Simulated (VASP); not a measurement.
# Si2W: the relaxed cell at several levels

Which functional gives the lattice of Si2W as experiment finds it, and is a dearer one worth its cost? The levels: PBE, LDA, r2SCAN and PBE + D3(BJ). The start is a cell from a database of measured crystal structures.

Main program and level: VASP 6.6.1; PBE; plane waves and PAW (Si, W), in the first sound run; inputs show where later runs differ.

**What experiment says.**

For WSi2, tetragonal MoSi2-type (Czochralski-grown material), “Giant magnetoresistance, Fermi surface topology, Shoenberg effect and vanishing quantum oscillations in type-II Dirac semimetal candidates MoSi2 and WSi2” (2022, arxiv:2202.05362) gives, by powder X-ray diffraction: lattice constant a 3.21395 Å; lattice constant c 7.83128 Å.

## (1) Starting point

Before any relaxation, the start is as follows. Symmetry: I4/mmm, No. 139, tetragonal system. Conventional cell: a = 3.214 Å, b = 3.214 Å, c = 7.830 Å, α = 90.00°, β = 90.00°, γ = 90.00°. Nearest to Si lie 5 Si at 2.59 to 2.63 Å and 5 W at 2.62 Å. W has 10 Si at 2.62 Å nearest. Farther neighbours are not listed.

Coordinates:

```
Si W
1.0
    -1.60690    1.60690    3.91495
     1.60690   -1.60690    3.91495
     1.60690    1.60690   -3.91495
Si W
2 1
Direct
  0.33470 0.33470 0.00000
  0.66530 0.66530 0.00000
  0.00000 0.00000 0.00000
```

## (2) Relaxation with PBE

The start need not lie at this functional's minimum. ISIF = 3 frees volume, shape and positions, and EDIFFG sets the threshold on forces and stress at which the search stops. PBE, the usual starting point, adds the gradient of the density.

The input, INCAR:

```
SYSTEM = Si2W
PREC = Accurate
ENCUT = 520
EDIFF = 1E-06
NELM = 100
ISMEAR = -1
SIGMA = 0.05
LREAL = .FALSE.
ALGO = Normal
GGA = PE
NBANDS = 13
LASPH = .TRUE.
LORBIT = 11
LWAVE = .FALSE.
LCHARG = .FALSE.
KPAR = 2
IBRION = 2
NSW = 60
ISIF = 3
EDIFFG = -0.01
```

The input, POSCAR:

```
Si2W
1.0
   -1.6069000000      1.6069000000      3.9149500000
    1.6069000000     -1.6069000000      3.9149500000
    1.6069000000      1.6069000000     -3.9149500000
Si W
2 1
Direct
    0.3347000000      0.3347000000      0.0000000000
    0.6653000000      0.6653000000      0.0000000000
    0.0000000000      0.0000000000      0.0000000000
```

The input, KPOINTS:

```
Automatic mesh
0
Gamma
8 8 8
0 0 0
```

Potentials, in the order of the species: Si and W (PBE family, release 64).

On the command line:

```
> mpirun -np 2 vasp_std
```

The log of the run:

```text
[banner, memory and clock lines left out]
running    2 mpi-ranks, on    1 nodes
 distrk:  each k-point on    1 cores,    2 groups
 distr:  one band on    1 cores,    1 groups

 POSCAR found type information on POSCAR SiW
 POSCAR found :  2 types and       3 ions
 LDA part: xc-table for (Slater+PW92), standard interpolation
 POSCAR, INCAR and KPOINTS ok, starting setup
 FFT: planning ... GRIDC
 FFT: planning ... GRID_SOFT
 FFT: planning ... GRID
 WAVECAR not read
 entering main loop
       N       E                     dE             d eps       ncg     rms          rms(c)
DAV:   1     0.288123550675E+02    0.28812E+02   -0.61081E+03  1534   0.939E+02
DAV:   2    -0.231931303002E+02   -0.52005E+02   -0.47242E+02  1835   0.186E+02
DAV:   3    -0.257542568629E+02   -0.25611E+01   -0.24833E+01  2095   0.337E+01
DAV:   4    -0.257888010634E+02   -0.34544E-01   -0.34489E-01  1873   0.436E+00
DAV:   5    -0.257893082462E+02   -0.50718E-03   -0.50709E-03  2217   0.463E-01    0.257E+01
DAV:   6    -0.250216074781E+02    0.76770E+00   -0.23143E+00  2244   0.958E+00    0.105E+01
DAV:   7    -0.249153599346E+02    0.10625E+00   -0.21759E-01  1732   0.313E+00    0.554E+00
DAV:   8    -0.248907887275E+02    0.24571E-01   -0.38891E-02  1959   0.143E+00    0.526E-01
DAV:   9    -0.248905443332E+02    0.24439E-03   -0.21097E-03  1805   0.316E-01    0.273E-01
DAV:  10    -0.248905355729E+02    0.87602E-05   -0.35344E-04  1932   0.119E-01    0.517E-02
DAV:  11    -0.248905202696E+02    0.15303E-04   -0.48774E-05  1985   0.517E-02    0.225E-02
DAV:  12    -0.248905204855E+02   -0.21590E-06   -0.18011E-06  1505   0.105E-02
   1 F= -.24890520E+02 E0= -.24889389E+02  d E =-.248905E+02
 curvature:   0.00 expect dE= 0.000E+00 dE for cont linesearch  0.000E+00
 trial: gam= 0.00000 g(F)=  0.313E-04 g(S)=  0.214E-01 ort = 0.000E+00 (trialstep = 0.100E+01)
 search vector abs. value=  0.215E-01
 bond charge predicted
       N       E                     dE             d eps       ncg     rms          rms(c)
DAV:   1    -0.248941258184E+02   -0.36055E-02   -0.52174E-01  1634   0.491E+00    0.206E+00
DAV:   2    -0.248843497445E+02    0.97761E-02   -0.20371E-02  1827   0.102E+00    0.888E-01
DAV:   3    -0.248823432962E+02    0.20064E-02   -0.26102E-03  1844   0.324E-01    0.413E-01
DAV:   4    -0.248818891822E+02    0.45411E-03   -0.73678E-04  1895   0.193E-01    0.717E-02
DAV:   5    -0.248818910706E+02   -0.18884E-05   -0.18858E-05  1824   0.287E-02    0.376E-02
DAV:   6    -0.248818854997E+02    0.55709E-05   -0.13450E-05  1754   0.195E-02    0.132E-02
DAV:   7    -0.248818854305E+02    0.69131E-07   -0.30594E-06  1678   0.118E-02
   2 F= -.24881885E+02 E0= -.24880560E+02  d E =0.863505E-02
[...]
3 F= -.24894244E+02 E0= -.24893055E+02  d E =-.372401E-02
 curvature:  -0.18 expect dE=-0.188E-04 dE for cont linesearch -0.225E-08
 trial: gam= 0.00559 g(F)=  0.365E-04 g(S)=  0.671E-04 ort =-0.163E-04 (trialstep = 0.870E+00)
 search vector abs. value=  0.104E-03
 bond charge predicted
       N       E                     dE             d eps       ncg     rms          rms(c)
DAV:   1    -0.248942972772E+02   -0.52076E-04   -0.17476E-03  1724   0.290E-01    0.220E-02
DAV:   2    -0.248942839512E+02    0.13326E-04   -0.45694E-05  2026   0.514E-02    0.127E-02
DAV:   3    -0.248942780666E+02    0.58846E-05   -0.10530E-05  1951   0.213E-02    0.362E-03
DAV:   4    -0.248942780596E+02    0.69272E-08   -0.83676E-07   978   0.685E-03
   4 F= -.24894278E+02 E0= -.24893123E+02  d E =-.335662E-04
 trial-energy change:   -0.000034  1 .order   -0.000033   -0.000090    0.000023
 step:   0.6912(harm=  0.6912)  dis= 0.00065  next Energy=   -24.894280 (dE=-0.358E-04)
 reached required accuracy - stopping structural energy minimisation
```

Elapsed: 36 s, on 2 MPI ranks of AMD EPYC 9R45, shared host; peak memory 0.41 GiB.

Lines that name or quote the potential files are left out of all logs, and their timing lines are given in words.

OUTCAR, selected parts (step 2):

```text
ion  position               nearest neighbor table
   1  0.335  0.335  0.000-   2 2.59   3 2.62   3 2.62   3 2.62   3 2.62   3 2.62   2 2.63   2 2.63
                             2 2.63   2 2.63
   2  0.665  0.665  0.000-   1 2.59   3 2.62   3 2.62   3 2.62   3 2.62   3 2.62   1 2.63   1 2.63
                             1 2.63   1 2.63
   3  0.000  0.000  0.000-   2 2.62   2 2.62   2 2.62   1 2.62   2 2.62   1 2.62   1 2.62   1 2.62
                             1 2.62   2 2.62

  LATTYP: Found a body centered tetragonal cell.
 ALAT       =     3.2138000000
 C/A-ratio  =     2.4363370465

 Subroutine GETGRP returns: Found 16 space group operations
 (whereof 16 operations were pure point group operations)

The static configuration has the point symmetry D_4h.

 Found     59 irreducible k-points:

   k-points           NKPTS =     59   k-points in BZ     NKDIM =     59   number of bands    NBANDS=     13

   dimension x,y,z NGX =    36 NGY =   36 NGZ =   36
   dimension x,y,z NGXF=    72 NGYF=   72 NGZF=   72

   ENCUT  =  520.0 eV  38.22 Ry    6.18 a.u.   8.42  8.42  8.42*2*pi/ulx,y,z

   NELECT =      14.0000    total number of electrons

 k-points in reciprocal lattice and weights: Automatic mesh
   0.00000000  0.00000000  0.00000000       0.002
   0.12500000  0.00000000  0.00000000       0.016
   0.25000000  0.00000000  0.00000000       0.016
   0.37500000  0.00000000  0.00000000       0.016
   0.50000000  0.00000000  0.00000000       0.008
   0.12500000  0.12500000  0.00000000       0.016
   0.25000000  0.12500000  0.00000000       0.031
   0.37500000  0.12500000  0.00000000       0.031
   0.50000000  0.12500000  0.00000000       0.031
[...]
-0.37500000 -0.37500000  0.37500000       0.004
   0.50000000  0.50000000  0.50000000       0.002

 average (electrostatic) potential at core
       1 -79.4876       2 -79.4876       3 -35.1097

 E-fermi :  10.2872

 k-point     1 :       0.0000    0.0000    0.0000
  band No.  band energies     occupation
    ...
      2       3.6191      2.00000
      3       6.6419      2.00000
      4       7.1247      2.00000
      5       7.5732      2.00000
      6       7.5732      2.00000
      7      10.9694      0.00000
      8      13.0728      0.00000
      9      13.4099      0.00000
     10      13.4535      0.00000
     11      13.4535      0.00000
    ...

 k-point     2 :       0.1250    0.0000    0.0000
  band No.  band energies     occupation
    ...
      3       5.9303      2.00000
      4       7.0898      2.00000
      5       7.7683      2.00000
      6       7.8232      2.00000
      7      10.0622      1.97804
      8      12.3039      0.00000
      9      12.7649      0.00000
     10      14.1687      0.00000
     11      14.4536      0.00000
     12      15.2022      0.00000
    ...

 k-point     3 :       0.2500    0.0000    0.0000
  band No.  band energies     occupation
    ...
      3       5.0389      2.00000
      4       6.5953      2.00000
      5       7.9708      2.00000
      6       8.1942      2.00000
      7       9.0316      2.00000
      8      11.6381      0.00000
      9      12.5404      0.00000
     10      14.7130      0.00000
     11      14.9355      0.00000
     12      15.8148      0.00000
    ...

  Total       -0.0126716     -0.0126716      0.0254525      0.0000000     -0.0000000      0.0000000
  in kB       -0.4963508     -0.4963508      0.9969849      0.0000000     -0.0000000      0.0000000
  external PRESSURE =       0.0014278 kB  Pullay stress =       0.0000000 kB

  energy-cutoff  :      520.00
  volume of cell :       40.90
      direct lattice vectors                 reciprocal lattice vectors
    -1.613616010  1.613616010  3.927284831     0.000000000  0.309863063  0.127314422
     1.613616010 -1.613616010  3.927284831     0.309863063  0.000000000  0.127314422
     1.613616010  1.613616010 -3.927284831     0.309863063  0.309863063  0.000000000

 POSITION                                       TOTAL-FORCE (eV/Angst)
 -----------------------------------------------------------------------------------
      1.61362      1.61362     -1.29786        -0.000000     -0.000000      0.002913
      0.00000      0.00000      5.22515         0.000000      0.000000     -0.002913
      0.00000      0.00000      7.85457         0.000000      0.000000     -0.000000
 -----------------------------------------------------------------------------------
    total drift:                                0.000000     -0.000000     -0.000000

  FREE ENERGIE OF THE ION-ELECTRON SYSTEM (eV)
  ---------------------------------------------------
  free  energy   TOTEN  =       -24.8942780596 eV

  energy  without entropy=      -24.8919679941  energy(sigma->0) =      -24.89312303

 reached required accuracy - stopping structural energy minimisation

 total charge
# of ion       s       p       d       tot
------------------------------------------
    1        0.736   0.883   0.000   1.618
    2        0.736   0.883   0.000   1.618
    3        0.556   0.663   4.458   5.677
--------------------------------------------------
tot          2.028   2.429   4.458   8.914

[... 3 further parts left out ...]
```

CONTCAR:

```
Si2W
   1.00000000000000
    -1.6136160104035342    1.6136160104035342    3.9272848310290511
     1.6136160104035342   -1.6136160104035342    3.9272848310290511
     1.6136160104035342    1.6136160104035342   -3.9272848310290511
  Si              W
     2     1
Direct
     0.3347636067852596    0.3347636067852596    1.0000000000000000
     0.6652363932147403    0.6652363932147403    0.0000000000000000
     1.0000000000000000    1.0000000000000000    0.0000000000000000
```

The data set W keeps the semicore shell frozen, which is cheaper and a little less accurate. The run keeps the 16 symmetry operations of its start, so it cannot find a distortion of lower symmetry.

Step by step:

| step | energy less that of the first step (eV) | largest force (eV/Å) | pressure (GPa) | volume (Å³) |
| --- | --- | --- | --- | --- |
| 1 | 0.0000 | 0.0180 | 2.64 | 40.44 |
| 2 | 0.0086 | 0.0840 | -4.50 | 41.75 |
| 3 | -0.0037 | 0.0195 | 0.00 | 40.89 |
| 4 | -0.0038 | 0.0029 | 0.00 | 40.90 |

| conventional cell, symmetrised | before | after | change |
| --- | --- | --- | --- |
| a (Å) | 3.214 | 3.227 | +0.4 % |
| b (Å) | 3.214 | 3.227 | +0.4 % |
| c (Å) | 7.830 | 7.855 | +0.3 % |
| volume (Å³/atom) | 13.48 | 13.63 | +1.2 % |

Final coordinates:

```xyz
3
Lattice="-1.6136 1.6136 3.9273 1.6136 -1.6136 3.9273 1.6136 1.6136 -3.9273" Properties=species:S:1:pos:R:3 pbc="T T T"
Si    0.0000    0.0000    2.6294
Si    0.0000    0.0000    5.2251
W     0.0000    0.0000    0.0000
```

This step gave:

```
electrons                       : 14
bands                           : 13
irreducible k-points            : 59
symmetry operations             : 16
free energy (TOTEN)             : -24.89 eV
energy at zero smearing         : -24.89 eV
Fermi energy                    : 10.29 eV
pressure                        : 1.43e-4 GPa
metallic                        : yes
SCF cycles over all ionic steps : 30
```

It ends with a largest force of 0.003 eV/Å and a pressure of 0.00 GPa. The volume lies +1.2 % from that of the database's start. The conventional cell has a = 3.227 and c = 7.855 Å.

[end of part 1 of 2]

[Lines on the potential files, build, host, timing and source positions are cut from VASP's logs without a mark.]

[Logs are printed without paths, hosts, clocks, repeated set-up lines and the standing remarks that a program may print on its own settings, such as how far it seeks lower states.]

[Hosts, paths, dates, database ids (printed as entryN), source tags and the programs' standing remarks are cut or masked in the printed files.]

[A measured line is paired with the nearest computed mode of its activity, which favours agreement.]

[In band tables of VASP the shares of atoms and orbitals are scaled to a sum of 1 inside the atoms' spheres.]
